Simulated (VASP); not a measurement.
## TlBi2: the relaxed cell at several levels of theory

How much does the relaxed cell of TlBi2 depend on the functional? The starting structure is a computed structure from the Materials Project. The first relaxation on each setting starts from this cell expanded by 3 % in volume.

Program: VASP 6.6.1. Level of theory: Kohn-Sham DFT with plane waves and PAW; PBEsol, LDA, PBE, PBEsol + D3(BJ), r2SCAN, r2SCAN + rVV10, optB86b-vdW and AM05. Results are calculated unless marked as measured.

### 1. The starting structure

Symmetry: P6/mmm, No. 191, hexagonal system. The conventional cell has a = 5.709 Å, b = 5.709 Å, c = 3.394 Å, α = 90.00°, β = 90.00°, γ = 120.00°. Bi has 5 Bi at 3.30 to 3.39 Å and 6 Tl at 3.71 Å nearest. Nearest to Tl lie 2 Tl at 3.39 Å and 12 Bi at 3.71 Å. Farther neighbours are not listed.

Coordinates:

```xyz
3
Lattice="5.7087 0.0000 0.0000 -2.8543 4.9438 0.0000 0.0000 0.0000 3.3938" Properties=species:S:1:pos:R:3 pbc="T T T"
Bi    0.0000    3.2959    1.6969
Bi    2.8543    1.6479    1.6969
Tl    0.0000    0.0000    0.0000
```

### 2. Relaxation with PBEsol

PBEsol restores the gradient expansion of exchange and is tuned for the cells of solids. This run starts from the cell of an earlier relaxation, which isn't shown; the restart sets up the plane waves anew.

The input, INCAR:

```
SYSTEM = TlBi2
PREC = Accurate
ENCUT = 450
EDIFF = 1E-06
NELM = 100
ISMEAR = 1
SIGMA = 0.15
LREAL = .FALSE.
ALGO = Normal
GGA = PS
NBANDS = 27
LORBIT = 11
LWAVE = .FALSE.
LCHARG = .FALSE.
KPAR = 2
IBRION = 2
NSW = 50
ISIF = 3
EDIFFG = -0.004
```

The input, POSCAR:

```
TlBi2
1.0
    5.5999485009      0.0000000000      0.0000000000
   -2.7999742505      4.8496976617      0.0000000000
    0.0000000000      0.0000000000      3.3709966299
Bi Tl
2 1
Direct
    0.3333333333      0.6666666667      0.5000000000
    0.6666666667      0.3333333333      0.5000000000
    0.0000000000      0.0000000000      0.0000000000
```

The input, KPOINTS:

```
Automatic mesh
0
Gamma
8 8 10
0 0 0
```

The projector-augmented-wave data sets are Bi_d and Tl_d (PBE family, release 64).

Launch:

```console
$ mpirun -np 2 vasp_std
```

Output:

```text
[banner, memory and clock lines left out]
running    2 mpi-ranks, on    1 nodes
 distrk:  each k-point on    1 cores,    2 groups
 distr:  one band on    1 cores,    1 groups

 POSCAR found type information on POSCAR BiTl
 POSCAR found :  2 types and       3 ions
|                                                                             |
|               ----> ADVICE to this user running VASP <----                  |
|                                                                             |
|     You enforced a specific xc type in the INCAR file but a different       |
|     [... a line on the potential file left out ...]
|     I HOPE YOU KNOW WHAT YOU ARE DOING!                                     |
|                                                                             |

 LDA part: xc-table for (Slater+PW92), standard interpolation
 POSCAR, INCAR and KPOINTS ok, starting setup
 FFT: planning ... GRIDC
 FFT: planning ... GRID_SOFT
 FFT: planning ... GRID
 WAVECAR not read
 entering main loop
       N       E                     dE             d eps       ncg     rms          rms(c)
DAV:   1     0.404196584357E+03    0.40420E+03   -0.20938E+04  3240   0.166E+03
DAV:   2     0.229802642058E+02   -0.38122E+03   -0.37486E+03  3276   0.456E+02
DAV:   3    -0.101665694257E+02   -0.33147E+02   -0.32632E+02  3852   0.150E+02
DAV:   4    -0.113171758636E+02   -0.11506E+01   -0.11469E+01  3710   0.287E+01
DAV:   5    -0.113671187159E+02   -0.49943E-01   -0.49939E-01  4304   0.572E+00    0.234E+00
DAV:   6    -0.113295045387E+02    0.37614E-01   -0.89241E-02  3657   0.265E+00    0.163E+00
DAV:   7    -0.113222025427E+02    0.73020E-02   -0.36698E-02  3599   0.177E+00    0.584E-01
DAV:   8    -0.113217422580E+02    0.46028E-03   -0.33886E-03  3531   0.456E-01    0.421E-02
DAV:   9    -0.113217478818E+02   -0.56238E-05   -0.19933E-04  4111   0.948E-02    0.175E-02
DAV:  10    -0.113217493215E+02   -0.14397E-05   -0.28994E-05  3875   0.577E-02    0.449E-03
DAV:  11    -0.113217486860E+02    0.63545E-06   -0.17662E-06  1979   0.139E-02
   1 F= -.11321749E+02 E0= -.11321418E+02  d E =-.113217E+02
 curvature:   0.00 expect dE= 0.000E+00 dE for cont linesearch  0.000E+00
 trial: gam= 0.00000 g(F)=  0.454E-46 g(S)=  0.119E-04 ort = 0.000E+00 (trialstep = 0.100E+01)
 search vector abs. value=  0.119E-04
 bond charge predicted
       N       E                     dE             d eps       ncg     rms          rms(c)
DAV:   1    -0.113220533208E+02   -0.30400E-03   -0.76978E-03  3519   0.106E+00    0.911E-02
DAV:   2    -0.113218048193E+02    0.24850E-03   -0.51000E-04  3467   0.266E-01    0.350E-02
DAV:   3    -0.113217612370E+02    0.43582E-04   -0.18108E-04  3598   0.154E-01    0.144E-02
DAV:   4    -0.113217594464E+02    0.17906E-05   -0.10281E-05  2949   0.193E-02    0.212E-03
DAV:   5    -0.113217593158E+02    0.13057E-06   -0.27873E-06  2305   0.175E-02
   2 F= -.11321759E+02 E0= -.11321426E+02  d E =-.106298E-04
 trial-energy change:   -0.000011  1 .order   -0.000007   -0.000012   -0.000002
 step:   1.1454(harm=  1.1454)  dis= 0.00000  next Energy=   -11.321756 (dE=-0.684E-05)
 reached required accuracy - stopping structural energy minimisation
```

It took 24 s on 2 MPI ranks of Intel Xeon 6975P-C (Granite Rapids), shared host; peak memory 0.5 GiB; 45 s of CPU time.

Lines that name or quote the potential files are left out of all logs, and their timing lines are given in words.

From OUTCAR (step 2):

```text
ion  position               nearest neighbor table
   1  0.333  0.667  0.500-   2 3.23   2 3.23   2 3.23   3 3.65   3 3.65   3 3.65   3 3.65   3 3.65
                             3 3.65
   2  0.667  0.333  0.500-   1 3.23   1 3.23   1 3.23   3 3.65   3 3.65   3 3.65   3 3.65   3 3.65
                             3 3.65
   3  0.000  0.000  0.000-   1 3.65   2 3.65   1 3.65   2 3.65   2 3.65   2 3.65   1 3.65   1 3.65
                             2 3.65   2 3.65   1 3.65   1 3.65

  LATTYP: Found a hexagonal cell.
 ALAT       =     5.5999485009
 C/A-ratio  =     0.6019692198

 Subroutine GETGRP returns: Found 24 space group operations
 (whereof 24 operations were pure point group operations)

The static configuration has the point symmetry D_6h.

 Found     60 irreducible k-points:

   k-points           NKPTS =     60   k-points in BZ     NKDIM =     60   number of bands    NBANDS=     27

   dimension x,y,z NGX =    40 NGY =   40 NGZ =   24
   dimension x,y,z NGXF=    80 NGYF=   80 NGZF=   48

   ENCUT  =  450.0 eV  33.07 Ry    5.75 a.u.   9.69  9.69  5.83*2*pi/ulx,y,z

   NELECT =      43.0000    total number of electrons

 k-points in reciprocal lattice and weights: Automatic mesh
   0.00000000  0.00000000  0.00000000       0.002
   0.12500000  0.00000000  0.00000000       0.009
   0.25000000  0.00000000  0.00000000       0.009
   0.37500000  0.00000000  0.00000000       0.009
   0.50000000  0.00000000  0.00000000       0.005
   0.12500000  0.12500000  0.00000000       0.009
   0.25000000  0.12500000  0.00000000       0.019
   0.37500000  0.12500000  0.00000000       0.019
   0.25000000  0.25000000  0.00000000       0.009
[...]
0.25000000  0.25000000  0.50000000       0.009
   0.37500000  0.25000000  0.50000000       0.009

 average (electrostatic) potential at core
       1-103.4695       2-103.4695       3 -82.1201

 E-fermi :   7.2730

 k-point     1 :       0.0000    0.0000    0.0000
  band No.  band energies     occupation
    ...
     18       1.2597      2.00000
     19       4.0080      2.00000
     20       4.0080      2.00000
     21       5.3013      2.00000
     22       5.3013      2.00000
     23       9.3793     -0.00000
     24      12.8306      0.00000
     25      13.7490      0.00000
     26      14.2376      0.00000
     27      14.2376      0.00000

 k-point     2 :       0.1250    0.0000    0.0000
  band No.  band energies     occupation
    ...
     18       1.0309      2.00000
     19       3.6211      2.00000
     20       3.9569      2.00000
     21       5.8796      2.00000
     22       6.1527      2.00000
     23       9.4848     -0.00000
     24      12.6595      0.00000
     25      13.0876      0.00000
     26      13.8467      0.00000
     27      13.8817      0.00000

 k-point     3 :       0.2500    0.0000    0.0000
  band No.  band energies     occupation
    ...
     17      -3.0030      2.00000
     18       0.5233      2.00000
     19       3.0969      2.00000
     20       4.4883      2.00000
     21       6.9752      2.01676
     22       7.7469     -0.00007
     23       9.7871     -0.00000
     24      11.1409      0.00000
     25      12.2278      0.00000
     26      12.8243      0.00000
    ...

  Total        0.0015731      0.0015731      0.0030588     -0.0000000      0.0000000     -0.0000000
  in kB        0.0275098      0.0275098      0.0534899     -0.0000000      0.0000000     -0.0000000
  external PRESSURE =       0.0361698 kB  Pullay stress =       0.0000000 kB

  energy-cutoff  :      450.00
  volume of cell :       91.62
      direct lattice vectors                 reciprocal lattice vectors
     5.601449054 -0.000000000  0.000000000     0.178525233  0.103071592  0.000000000
    -2.800724527  4.850997179  0.000000000     0.000000000  0.206143183  0.000000000
    -0.000000000  0.000000000  3.371738008     0.000000000  0.000000000  0.296582949

 POSITION                                       TOTAL-FORCE (eV/Angst)
 -----------------------------------------------------------------------------------
     -0.00000      3.23400      1.68587         0.000000      0.000000      0.000000
      2.80072      1.61700      1.68587        -0.000000      0.000000      0.000000
     -0.00000     -0.00000      3.37174        -0.000000      0.000000      0.000000
 -----------------------------------------------------------------------------------
    total drift:                               -0.000000      0.000000      0.000000

  FREE ENERGIE OF THE ION-ELECTRON SYSTEM (eV)
  ---------------------------------------------------
  free  energy   TOTEN  =       -11.3217593158 eV

  energy  without entropy=      -11.3207606604  energy(sigma->0) =      -11.32142643

 reached required accuracy - stopping structural energy minimisation

 total charge
# of ion       s       p       d       tot
------------------------------------------
    1        1.539   1.310   9.916  12.765
    2        1.539   1.310   9.916  12.765
    3        1.212   0.331   9.644  11.187
--------------------------------------------------
tot          4.290   2.951  29.476  36.717

[... 3 further parts left out ...]
```

This run has no spin polarisation. Its electron count is odd, so without a moment it is a metal by construction. The PAW data sets were made with PBE, which is usual practice but a small mismatch for other functionals. The run keeps the 24 symmetry operations of its start, so it cannot find a distortion of lower symmetry.

With PBEsol the relaxed cell holds 30.540 Å³ an atom, -4.35 % against the starting cell, with a = 5.601 Å and c = 3.372 Å.

### 3. Relaxation with LDA

LDA, the lowest rung, knows the local density alone. This run starts from the cell of an earlier relaxation, which isn't shown; the restart sets up the plane waves anew.

INCAR, as its differences from that of step 2:

```diff
@@ -9,3 +9,3 @@
 ALGO = Normal
-GGA = PS
+GGA = CA
 NBANDS = 27
```

The input, POSCAR:

```
TlBi2
1.0
    5.5502044274      0.0000000000      0.0000000000
   -2.7751022137      4.8066180303      0.0000000000
    0.0000000000      0.0000000000      3.3394630948
Bi Tl
2 1
Direct
    0.3333333333      0.6666666667      0.5000000000
    0.6666666667      0.3333333333      0.5000000000
    0.0000000000      0.0000000000      0.0000000000
```

KPOINTS is that of step 2.

PAW data sets: Bi_d and Tl_d (LDA family, release 64).

Launch:

```console
$ mpirun -np 2 vasp_std
```

Output:

```text
[banner, memory and clock lines left out]
running    2 mpi-ranks, on    1 nodes
[...]
LDA part: xc-table for (Slater(with rela. corr.)+CA(PZ))
 , standard interpolation
 POSCAR, INCAR and KPOINTS ok, starting setup
[...]
entering main loop
       N       E                     dE             d eps       ncg     rms          rms(c)
DAV:   1     0.406972317012E+03    0.40697E+03   -0.20905E+04  3243   0.166E+03
DAV:   2     0.226112952431E+02   -0.38436E+03   -0.37805E+03  3280   0.461E+02
DAV:   3    -0.109713845316E+02   -0.33583E+02   -0.33122E+02  3877   0.152E+02
DAV:   4    -0.121028413062E+02   -0.11315E+01   -0.11261E+01  3656   0.285E+01
[...]
DAV:   9    -0.121104483476E+02   -0.76491E-05   -0.19428E-04  4226   0.846E-02    0.169E-02
DAV:  10    -0.121104472049E+02    0.11427E-05   -0.29457E-05  4061   0.590E-02    0.771E-03
DAV:  11    -0.121104464539E+02    0.75101E-06   -0.24332E-06  2666   0.158E-02
   1 F= -.12110446E+02 E0= -.12110266E+02  d E =-.121104E+02
[...]
N       E                     dE             d eps       ncg     rms          rms(c)
DAV:   1    -0.121109840608E+02   -0.53686E-03   -0.13783E-02  3535   0.143E+00    0.122E-01
DAV:   2    -0.121105353124E+02    0.44875E-03   -0.92953E-04  3478   0.364E-01    0.466E-02
DAV:   3    -0.121104586599E+02    0.76653E-04   -0.31806E-04  3646   0.206E-01    0.198E-02
DAV:   4    -0.121104590248E+02   -0.36486E-06   -0.18997E-05  3369   0.270E-02    0.278E-03
DAV:   5    -0.121104589177E+02    0.10712E-06   -0.42825E-06  2674   0.205E-02
   2 F= -.12110459E+02 E0= -.12110277E+02  d E =-.124638E-04
 trial-energy change:   -0.000012  1 .order   -0.000009   -0.000022    0.000004
 step:   0.8530(harm=  0.8530)  dis= 0.00000  next Energy=   -12.110456 (dE=-0.924E-05)
 reached required accuracy - stopping structural energy minimisation
```

Wall time 26 s (2 MPI ranks); peak memory 0.44 GiB.

Parts of OUTCAR (step 3):

```text
  Total       -0.0042420     -0.0042420     -0.0020778      0.0000000      0.0000000      0.0000000
  in kB       -0.0762115     -0.0762115     -0.0373292      0.0000000      0.0000000      0.0000000
  external PRESSURE =      -0.0632507 kB  Pullay stress =       0.0000000 kB

 POSITION                                       TOTAL-FORCE (eV/Angst)
 -----------------------------------------------------------------------------------
     -0.00000      3.20563      1.67013        -0.000000     -0.000000      0.000000
      2.77616      1.60282      1.67013         0.000000      0.000000      0.000000
      0.00000     -0.00000      0.00000        -0.000000     -0.000000      0.000000
 -----------------------------------------------------------------------------------
    total drift:                               -0.000000      0.000000      0.000000

  FREE ENERGIE OF THE ION-ELECTRON SYSTEM (eV)
  ---------------------------------------------------
  free  energy   TOTEN  =       -12.1104589177 eV

  energy  without entropy=      -12.1099130925  energy(sigma->0) =      -12.11027698

[... 2 parts as in an earlier step ...]

[... 2 further parts left out ...]
[key lines of the parts left out:]
E-fermi :   7.5133
```

With LDA the relaxed cell holds 29.726 Å³ an atom, -6.89 % against the starting cell, with a = 5.552 Å and c = 3.340 Å. That is -2.66 % from PBEsol.

### 4. Relaxation with PBE

PBE, the usual starting point, adds the gradient of the density.

INCAR, as its differences from that of step 3:

```diff
@@ -9,3 +9,3 @@
 ALGO = Normal
-GGA = CA
+GGA = PE
 NBANDS = 27
```

The input, POSCAR:

```
TlBi2
1.0
    5.7651896096      0.0000000000      0.0000000000
   -2.8825948048      4.9928006596      0.0000000000
    0.0000000000      0.0000000000      3.4273593058
Bi Tl
2 1
Direct
    0.3333333333      0.6666666667      0.5000000000
    0.6666666667      0.3333333333      0.5000000000
    0.0000000000      0.0000000000      0.0000000000
```

KPOINTS is that of step 3.

PAW data sets: Bi_d and Tl_d (PBE family, release 64).

Launch:

```console
$ mpirun -np 2 vasp_std
```

Output:

```text
[banner, memory and clock lines left out]
running    2 mpi-ranks, on    1 nodes
[...]
LDA part: xc-table for (Slater+PW92), standard interpolation
 POSCAR, INCAR and KPOINTS ok, starting setup
[...]
entering main loop
       N       E                     dE             d eps       ncg     rms          rms(c)
DAV:   1     0.398892738114E+03    0.39889E+03   -0.20755E+04  3243   0.161E+03
DAV:   2     0.244952618853E+02   -0.37440E+03   -0.36850E+03  3300   0.447E+02
DAV:   3    -0.886150782394E+01   -0.33357E+02   -0.32819E+02  3813   0.150E+02
DAV:   4    -0.100122298836E+02   -0.11507E+01   -0.11456E+01  3636   0.287E+01
[...]
DAV:   9    -0.100357144845E+02   -0.16272E-04   -0.21106E-04  3878   0.104E-01    0.187E-02
DAV:  10    -0.100357225060E+02   -0.80215E-05   -0.31338E-05  3638   0.545E-02    0.437E-03
DAV:  11    -0.100357222133E+02    0.29276E-06   -0.34752E-06  2995   0.159E-02
   1 F= -.10035722E+02 E0= -.10035218E+02  d E =-.100357E+02
[... from here on, the cycles between the ionic steps are left out ...]
   2 F= -.10040428E+02 E0= -.10039764E+02  d E =-.470601E-02
   3 F= -.10040440E+02 E0= -.10039765E+02  d E =-.471769E-02
   4 F= -.10040439E+02 E0= -.10039760E+02  d E =-.471720E-02
   5 F= -.10040595E+02 E0= -.10039840E+02  d E =-.156062E-03
 trial-energy change:   -0.000156  1 .order   -0.000155   -0.000307   -0.000004
 step:   1.0276(harm=  1.0276)  dis= 0.00000  next Energy=   -10.040595 (dE=-0.156E-03)
 reached required accuracy - stopping structural energy minimisation
```

Wall time 56 s (2 MPI ranks); peak memory 0.53 GiB; 1.8 min of CPU time.

OUTCAR, selected parts (step 4):

```text
  Total        0.0078060      0.0078060      0.0009131      0.0000000      0.0000000      0.0000000
  in kB        0.1282318      0.1282318      0.0150004      0.0000000      0.0000000      0.0000000
  external PRESSURE =       0.0904880 kB  Pullay stress =       0.0000000 kB

 POSITION                                       TOTAL-FORCE (eV/Angst)
 -----------------------------------------------------------------------------------
     -0.00000      3.30014      1.72344         0.000000      0.000000     -0.000000
      2.85801      1.65007      1.72344        -0.000000     -0.000000      0.000000
      0.00000     -0.00000      0.00000        -0.000000     -0.000000      0.000000
 -----------------------------------------------------------------------------------
    total drift:                               -0.000000      0.000000      0.000000

  FREE ENERGIE OF THE ION-ELECTRON SYSTEM (eV)
  ---------------------------------------------------
  free  energy   TOTEN  =       -10.0405954754 eV

  energy  without entropy=      -10.0383279372  energy(sigma->0) =      -10.03983963

[... 2 parts as in an earlier step ...]

[... 2 further parts left out ...]
[key lines of the parts left out:]
E-fermi :   6.7517
```

With PBE the relaxed cell holds 32.510 Å³ an atom, +1.83 % against the starting cell, with a = 5.716 Å and c = 3.447 Å. That is +6.45 % from PBEsol.

(Part 1 of 2 ends here.)

[Lines on the potential files, build, host, timing and source positions are cut from VASP's logs without a mark.]

[Logs are printed without paths, hosts, clocks, repeated set-up lines and the standing remarks that a program may print on its own settings, such as how far it seeks lower states.]

[Hosts, paths, dates, database ids (printed as entryN), source tags and the programs' standing remarks are cut or masked in the printed files.]
